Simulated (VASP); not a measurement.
# HfRh3 (Pm-3m) in VASP: further runs

Runs on HfRh3. Level: PBEsol. Tasks: single point, relaxation of cell and atoms.

Program: VASP 6.6.1. These are calculated values, not measurements. Logs are shortened: lines on timing, memory, paths and dates and some standing lists are left out, and cuts for length are marked.

## (1) The cell of the first run

It takes space group Pm-3m (No. 221, cubic). The conventional cell has a = 3.895 Å, b = 3.895 Å, c = 3.895 Å, α = 90.00°, β = 90.00°, γ = 90.00°. Hf (site symmetry m-3m) has 12 Rh at 2.75 Å within 3.6 Å. Within 3.6 Å of Rh (site symmetry 4/mmm) lie 4 Hf at 2.75 Å and 8 Rh at 2.75 Å.

## (2) Single point, PBEsol

Input file INCAR:

```
PREC     = Accurate       # precision mode
ENCUT    = 520            # plane-wave cutoff, eV
EDIFF    = 1E-6           # SCF threshold, eV
ISMEAR   = -1             # smearing method
SIGMA    = 0.05           # smearing width, eV
LREAL    = F              # projectors in reciprocal space
LASPH    = T              # aspherical terms in the spheres
NELM     = 60             # most SCF steps
ALGO     = Normal         # electronic algorithm
ISIF     = 2              # what is computed and relaxed
LWAVE    = F              # write WAVECAR
LCHARG   = T              # write CHGCAR
GGA      = PS             # functional
LELF     = T              # ELF
LVHAR    = T            
NBANDS   = 36             # bands
```

Input file KPOINTS:

```
Automatic mesh
0
Gamma
  10 10 10
```

Input file POSCAR:

```
HfRh3
1.0
    3.8945390712      0.0000000000      0.0000000000
    0.0000000000      3.8945390712      0.0000000000
    0.0000000000      0.0000000000      3.8945390712
Hf Rh
1 3
Direct
    0.0000000000      0.0000000000      0.0000000000
    0.5000000000      0.0000000000      0.5000000000
    0.0000000000      0.5000000000      0.5000000000
    0.5000000000      0.5000000000      0.0000000000
```

Potentials or basis: VASP PAW PBE potentials, release 64 (Hf_pv, Rh_pv).

On the command line:

```
$ cat potpaw_PBE.64/Hf_pv/POTCAR potpaw_PBE.64/Rh_pv/POTCAR > POTCAR
$ mpirun -np 1 vasp_std > vasp.out
```

OUTCAR:

```text
PREC = Accurate
   ENCUT = 520
   EDIFF = 1E-6
   ISMEAR = -1
   LREAL = F
   LASPH = T
   NELM = 60
   ISIF = 2
   GGA = PS

 ion  position               nearest neighbor table
   1  0.000  0.000  0.000-   2 2.75   3 2.75   4 2.75   2 2.75   3 2.75   3 2.75   4 2.75   3 2.75
                             2 2.75   4 2.75   2 2.75   4 2.75
   2  0.500  0.000  0.500-   1 2.75   3 2.75   4 2.75   1 2.75   4 2.75   3 2.75   4 2.75   4 2.75
                             1 2.75   3 2.75   1 2.75   3 2.75
   3  0.000  0.500  0.500-   1 2.75   2 2.75   4 2.75   1 2.75   4 2.75   1 2.75   2 2.75   1 2.75
                             2 2.75   4 2.75   4 2.75   2 2.75
   4  0.500  0.500  0.000-   1 2.75   2 2.75   3 2.75   2 2.75   3 2.75   1 2.75   2 2.75   2 2.75
                             1 2.75   3 2.75   3 2.75   1 2.75

  LATTYP: Found a simple cubic cell.
 ALAT       =     3.8945390712

  Lattice vectors:

 A1 = (   3.8945390712,   0.0000000000,   0.0000000000)
 A2 = (   0.0000000000,   3.8945390712,   0.0000000000)
 A3 = (   0.0000000000,   0.0000000000,   3.8945390712)

Analysis of symmetry for initial positions (statically):
=====================================================================
 Subroutine PRICEL returns:
 Original cell was already a primitive cell.

 Routine SETGRP: Setting up the symmetry group for a
 simple cubic supercell.

 Subroutine GETGRP returns: Found 48 space group operations
 (whereof 48 operations were pure point group operations)
 out of a pool of 48 trial point group operations.

The static configuration has the point symmetry O_h .

Analysis of symmetry for dynamics (positions and initial velocities):
=====================================================================
 Subroutine PRICEL returns:
 Original cell was already a primitive cell.

 Routine SETGRP: Setting up the symmetry group for a
 simple cubic supercell.

 Subroutine GETGRP returns: Found 48 space group operations
 (whereof 48 operations were pure point group operations)
 out of a pool of 48 trial point group operations.

The dynamic configuration has the point symmetry O_h .

 Subroutine INISYM returns: Found 48 space group operations
 (whereof 48 operations are pure point group operations),
 and found     1 'primitive' translations

----------------------------------------------------------------------------------------

                                     Primitive cell

[... 93 lines left out ...]
   NELM   =     60;   NELMIN=  2; NELMDL= -5     # of ELM steps
   EDIFF  = 0.1E-05   stopping-criterion for ELM
   LREAL  =      F    real-space projection
   EDIFFG = 0.1E-04   stopping-criterion for IOM
   NSW    =      0    number of steps for IOM
   IBRION =     -1    ionic relax: 0-MD 1-quasi-New 2-CG
   NFREE  =      0    steps in history (QN), initial steepest desc. (CG)
   ISIF   =      2    stress and relaxation
   ISYM   =      2    0-nonsym 1-usesym 2-fastsym
   POTIM  = 0.5000    time-step for ionic-motion
   TEBEG  =    0.0;   TEEND  =   0.0 temperature during run
   PSTRESS=    0.0 pullay stress
   NELECT =      55.0000    total number of electrons
   NUPDOWN=      -1.0000    fix difference up-down
   EMIN   =  10.00;   EMAX   =-10.00  energy-range for DOS
   EFERMI =   0.00;   METHOD = LEGACY
   ISMEAR =    -1;   SIGMA  =   0.05  broadening in eV -4-tet -1-fermi 0-gaus
   EFERMI_NEDOS =   21; number of points for ismear=-14 and -15
   IALGO  =     38    algorithm
   IMIX   =      4    mixing-type and parameters
     AMIX     =   0.40;   BMIX     =  1.00
     AMIX_MAG =   1.60;   BMIX_MAG =  1.00
  volume/ion in A,a.u.               =      14.77        99.66
  Fermi-wavevector in a.u.,A,eV,Ry     =   1.598599  3.020915 34.769964  2.555520
  Thomas-Fermi vector in A             =   2.696024
   LORBIT       =      0    0 simple, 1 ext, 2 COOP (PROOUT), +10 PAW based schemes
   GGA     = PS    functional components
   LHFCALC =     F    Hartree Fock is set to
   AEXX    =    0.0000 exact exchange contribution
   IVDW    =     0    specifies the selected vdW correction
   LEPSILON=     F    determine dielectric tensor
   LRPA    =     F    only Hartree local field effects (RPA)
 non-spin polarized calculation
  energy-cutoff  :      520.00
  volume of cell :       59.07
 maximum number of plane-waves:      1622
 NGX is ok and might be reduce to    30
   NGX = 15   NGY = 15   NGZ = 15

 number of electron      55.0000024 magnetization

 Free energy of the ion-electron system (eV)
  ---------------------------------------------------
  ext. energy  EPLUGINS =         0.00000000
  ---------------------------------------------------
  free energy    TOTEN  =       -37.95817862 eV

  energy without entropy =      -37.93233088  energy(sigma->0) =      -37.94525475

 E-fermi :   9.7200     XC(G=0): -13.6826

 val. band max:        9.7037080465   @ k =   0.5000   0.5000   0.2000
 cond. band min:       9.7596243326   @ k =   0.3000   0.0000   0.0000
 fundamental gap:      0.0559162861
 Fermi energy:         9.7200213074

 k-point     1 :       0.0000    0.0000    0.0000
  band No.  band energies     occupation
      1     -36.5486      2.00000
      2     -36.5486      2.00000
      3     -36.5486      2.00000
      4     -36.3260      2.00000
      5     -36.3260      2.00000
      6     -36.3260      2.00000
[... 925 lines left out ...]
     35      17.9214      0.00000
     36      17.9760      0.00000

 [... further k-points ...]

------------------------ aborting loop because EDIFF is reached ----------------------------------------

  FORCE on cell =-STRESS in cart. coord.  units (eV):
  Direction    XX          YY          ZZ          XY          YZ          ZX
  --------------------------------------------------------------------------------------
  -------------------------------------------------------------------------------------
  Total       -0.3773531     -0.3773531     -0.3773531      0.0000000     -0.0000000      0.0000000
  in kB      -10.2350575    -10.2350575    -10.2350575      0.0000000     -0.0000000      0.0000000
  external PRESSURE =     -10.2350575 kB  Pullay stress =       0.0000000 kB

 VOLUME and BASIS-vectors are now :
 -----------------------------------------------------------------------------
  energy-cutoff  :      520.00
  volume of cell :       59.07
      direct lattice vectors                 reciprocal lattice vectors
     3.894539071  0.000000000  0.000000000     0.256769795  0.000000000  0.000000000
     0.000000000  3.894539071  0.000000000     0.000000000  0.256769795  0.000000000
     0.000000000  0.000000000  3.894539071     0.000000000  0.000000000  0.256769795

 POSITION                                       TOTAL-FORCE (eV/Angst)
 -----------------------------------------------------------------------------------
      0.00000      0.00000      0.00000         0.000000      0.000000      0.000000
      1.94727      0.00000      1.94727         0.000000      0.000000      0.000000
      0.00000      1.94727      1.94727         0.000000      0.000000      0.000000
      1.94727      1.94727      0.00000         0.000000      0.000000      0.000000
 -----------------------------------------------------------------------------------
    total drift:                                0.000000      0.000000     -0.000000

  FREE ENERGIE OF THE ION-ELECTRON SYSTEM (eV)
  ---------------------------------------------------
  free  energy   TOTEN  =       -37.9581786155 eV

  energy  without entropy=      -37.9323308806  energy(sigma->0) =      -37.94525475
```

OSZICAR:

```text
N       E                     dE             d eps       ncg     rms          rms(c)
DAV:   1     0.602209874144E+03    0.60221E+03   -0.32951E+04  4040   0.168E+03
DAV:   2    -0.177215406077E+02   -0.61993E+03   -0.60450E+03  4236   0.521E+02
DAV:   3    -0.398033138957E+02   -0.22082E+02   -0.21485E+02  4472   0.101E+02
DAV:   4    -0.401098339517E+02   -0.30652E+00   -0.30570E+00  4312   0.114E+01
DAV:   5    -0.401137386499E+02   -0.39047E-02   -0.39045E-02  4360   0.133E+00    0.669E+01
DAV:   6    -0.384967298018E+02    0.16170E+01   -0.83820E+00  4224   0.198E+01    0.284E+01
DAV:   7    -0.384577938140E+02    0.38936E-01   -0.43170E+00  4268   0.116E+01    0.234E+01
DAV:   8    -0.379653394252E+02    0.49245E+00   -0.19386E+00  4440   0.888E+00    0.397E+00
DAV:   9    -0.379596299395E+02    0.57095E-02   -0.56083E-02  4300   0.173E+00    0.225E+00
DAV:  10    -0.379581944596E+02    0.14355E-02   -0.39958E-03  4136   0.304E-01    0.258E-01
DAV:  11    -0.379582142958E+02   -0.19836E-04   -0.40719E-04  4260   0.111E-01    0.769E-02
DAV:  12    -0.379581787045E+02    0.35591E-04   -0.95316E-05  4220   0.504E-02    0.274E-02
DAV:  13    -0.379581786155E+02    0.89023E-07   -0.59813E-06  3988   0.139E-02
   1 F= -.37958179E+02 E0= -.37945255E+02  d E =-.258477E-01
```

stdout:

```text
POSCAR found type information on POSCAR HfRh
 POSCAR found :  2 types and       4 ions
 scaLAPACK will be used
 -----------------------------------------------------------------------------
|                                                                             |
|                                                                             |
|     You enforced a specific xc type in the INCAR file but a different       |
|     I HOPE YOU KNOW WHAT YOU ARE DOING!                                     |
|                                                                             |
 -----------------------------------------------------------------------------

 LDA part: xc-table for (Slater+PW92), standard interpolation
 POSCAR, INCAR and KPOINTS ok, starting setup
 FFT: planning ... GRIDC
 FFT: planning ... GRID_SOFT
 FFT: planning ... GRID
 WAVECAR not read
 entering main loop
```

It took 43 s on 1 thread of Intel Xeon 6975P-C (Granite Rapids), shared host; peak memory 0.23 GiB.

What came out:

```
Free energy            : -37.9582 eV
Pressure               : -1.0 GPa
Band gap on the k mesh : zero (an odd number of electrons rules out a gap without spin polarisation)
```

Levels at points of the mesh, in eV from the Fermi level:
```csv
k point,band 25,band 26,band 27,band 28,band 29,band 30,band 31,band 32
"(0.00, 0.00, 0.00)",0.70,1.19,1.19,1.19,3.75,3.75,3.75,4.34
"(0.50, 0.00, 0.00)",-1.08,-1.08,-0.99,0.06,1.20,2.03,2.03,3.23
"(0.50, 0.50, 0.00)",-1.42,-1.42,-1.42,-0.87,-0.71,2.80,2.80,3.25
"(0.50, 0.50, 0.50)",0.78,0.78,0.78,0.87,1.48,1.48,1.48,3.67
```

Caveat: the PAW data sets were made with another functional, which shifts forces and pressure a little; spin-orbit coupling is left out, which moves the levels of the heavy elements.

## (3) Relaxation of cell and atoms, PBEsol

This run uses another cell than the first one, of 14.99 Å³/atom.

Input file INCAR:

```
SYSTEM = HfRh3
PREC     = Accurate       ! precision mode
ENCUT    = 600            ! plane-wave cutoff, eV
EDIFF    = 1E-6           ! SCF threshold, eV
ISMEAR   = -1             ! smearing method
SIGMA    = 0.05           ! smearing width, eV
LREAL    = .FALSE.        ! projectors in reciprocal space
LASPH    = .TRUE.         ! aspherical terms in the spheres
NELM     = 100            ! most SCF steps
ALGO     = Normal         ! electronic algorithm
ISIF     = 3              ! what is computed and relaxed
LWAVE    = .FALSE.        ! write WAVECAR
LCHARG   = .FALSE.        ! write CHGCAR
GGA      = PS             ! functional
IBRION   = 2              ! ionic algorithm
NSW      = 80             ! ionic steps
EDIFFG   = -0.01          ! ionic threshold
```

Input file KPOINTS:

```
regular mesh
0
G
  10 10 10
  0 0 0
```

Input file POSCAR:

```
HfRh3
1.0
    3.9142167000      0.0000000000      0.0000000000
    0.0000000000      3.9142167000      0.0000000000
    0.0000000000      0.0000000000      3.9142167000
Hf Rh
1 3
Direct
    0.0000000000      0.0000000000      0.0000000000
    0.5000000000      0.0000000000      0.5000000000
    0.0000000000      0.5000000000      0.5000000000
    0.5000000000      0.5000000000      0.0000000000
```

Potentials or basis: VASP PAW PBE potentials, release 64 (Hf_pv, Rh_pv).

On the command line:

```
$ cat potpaw_PBE.64/Hf_pv/POTCAR potpaw_PBE.64/Rh_pv/POTCAR > POTCAR
$ mpirun -np 1 vasp_std > vasp.out
```

OUTCAR:

```text
SYSTEM = HfRh3
   PREC = Accurate
   ENCUT = 600
   EDIFF = 1E-6
   ISMEAR = -1
   LREAL = .FALSE.
   LASPH = .TRUE.
   NELM = 100
   ISIF = 3
   GGA = PS
   IBRION = 2
   NSW = 80
   EDIFFG = -0.01

 ion  position               nearest neighbor table
   1  0.000  0.000  0.000-   2 2.77   3 2.77   4 2.77   2 2.77   3 2.77   3 2.77   4 2.77   3 2.77
                             2 2.77   4 2.77   2 2.77   4 2.77
   2  0.500  0.000  0.500-   1 2.77   3 2.77   4 2.77   1 2.77   4 2.77   3 2.77   4 2.77   4 2.77
                             1 2.77   3 2.77   1 2.77   3 2.77
   3  0.000  0.500  0.500-   1 2.77   2 2.77   4 2.77   1 2.77   4 2.77   1 2.77   2 2.77   1 2.77
                             2 2.77   4 2.77   4 2.77   2 2.77
   4  0.500  0.500  0.000-   1 2.77   2 2.77   3 2.77   2 2.77   3 2.77   1 2.77   2 2.77   2 2.77
                             1 2.77   3 2.77   3 2.77   1 2.77

  LATTYP: Found a simple cubic cell.
 ALAT       =     3.9142167000

  Lattice vectors:

[... 226 lines left out ...]
 cond. band min:      10.4814764188   @ k =   0.3000   0.0000   0.0000
 fundamental gap:      0.0603994514
 Fermi energy:        10.4341789136

 k-point     1 :       0.0000    0.0000    0.0000
  band No.  band energies     occupation
      1     -35.9727      2.00000
      2     -35.9727      2.00000
      3     -35.9727      2.00000
      4     -35.7079      2.00000
      5     -35.7079      2.00000
      6     -35.7079      2.00000
[... 892 lines left out ...]
--------------------------------------- Ionic step        3  -------------------------------------------

 number of electron      55.0000017 magnetization

 Free energy of the ion-electron system (eV)
  ---------------------------------------------------
  ext. energy  EPLUGINS =         0.00000000
  ---------------------------------------------------
  free energy    TOTEN  =       -37.96154679 eV

  energy without entropy =      -37.93593731  energy(sigma->0) =      -37.94874205

 E-fermi :   9.7790     XC(G=0): -13.7069

 val. band max:        9.7627678620   @ k =   0.5000   0.5000   0.2000
 cond. band min:       9.8192170787   @ k =   0.3000   0.0000   0.0000
 fundamental gap:      0.0564492166
 Fermi energy:         9.7790208183

 k-point     1 :       0.0000    0.0000    0.0000
  band No.  band energies     occupation
      1     -36.5009      2.00000
      2     -36.5009      2.00000
      3     -36.5009      2.00000
      4     -36.2750      2.00000
      5     -36.2750      2.00000
      6     -36.2750      2.00000
[... 886 lines left out ...]
  FREE ENERGIE OF THE ION-ELECTRON SYSTEM (eV)
  ---------------------------------------------------
  free  energy   TOTEN  =       -37.9615467907 eV

  energy  without entropy=      -37.9359373108  energy(sigma->0) =      -37.94874205

 reached required accuracy - stopping structural energy minimisation
```

OSZICAR:

```text
N       E                     dE             d eps       ncg     rms          rms(c)
DAV:   1     0.642968100355E+03    0.64297E+03   -0.36235E+04  3696   0.203E+03
DAV:   2    -0.164515299783E+02   -0.65942E+03   -0.64891E+03  3977   0.587E+02
DAV:   3    -0.397252888291E+02   -0.23274E+02   -0.22680E+02  4255   0.109E+02
[... 30 lines left out ...]
DAV:   6    -0.379615740416E+02   -0.14951E-02   -0.44724E-03  4080   0.388E-01    0.122E-01
DAV:   7    -0.379615458210E+02    0.28221E-04   -0.12186E-04  4197   0.627E-02    0.725E-02
DAV:   8    -0.379615492478E+02   -0.34268E-05   -0.83830E-06  3715   0.172E-02    0.200E-02
DAV:   9    -0.379615466842E+02    0.25636E-05   -0.25051E-06  3544   0.851E-03    0.687E-03
DAV:  10    -0.379615467907E+02   -0.10654E-06   -0.17881E-07  1897   0.338E-03
   3 F= -.37961547E+02 E0= -.37948742E+02  d E =-.170884E-01
```

It took 1.8 min on 1 thread of Intel Xeon 6975P-C (Granite Rapids), shared host; peak memory 0.26 GiB.

Results:

```
Free energy                           : -37.9615 eV
Relaxed volume                        : 14.71 Å³/atom
Relaxed cell                          : a = 3.889 Å, b = 3.889 Å, c = 3.889 Å, α = 90.00°, β = 90.00°, γ = 90.00°
Space group after relaxing (to 0.1 Å) : Pm-3m (No. 221)
Energy gained by relaxing             : 4.3 meV/atom
Ionic steps                           : 3
Pressure after relaxing               : -0.1 GPa
Band gap on the k mesh                : zero (an odd number of electrons rules out a gap without spin polarisation)
```

The path:
```csv
step,energy change (eV),largest force (eV/Å),pressure (GPa),volume (Å³)
1,0.0000,0.0000,-4.62,59.97
2,0.0738,0.0000,12.03,56.29
3,-0.0171,0.0000,-0.08,58.83
```

Final structure:
```xyz
4
Lattice="3.8892 0.0000 0.0000 0.0000 3.8892 0.0000 0.0000 0.0000 3.8892" Properties=species:S:1:pos:R:3 pbc="T T T"
Hf    0.0000    0.0000    0.0000
Rh    1.9446    0.0000    1.9446
Rh    0.0000    1.9446    1.9446
Rh    1.9446    1.9446    0.0000
```

Caveat: the PAW data sets were made with another functional, which shifts forces and pressure a little; spin-orbit coupling is left out, which moves the levels of the heavy elements.

The gap in the log of VASP goes by the Fermi energy; the results here count the filled bands.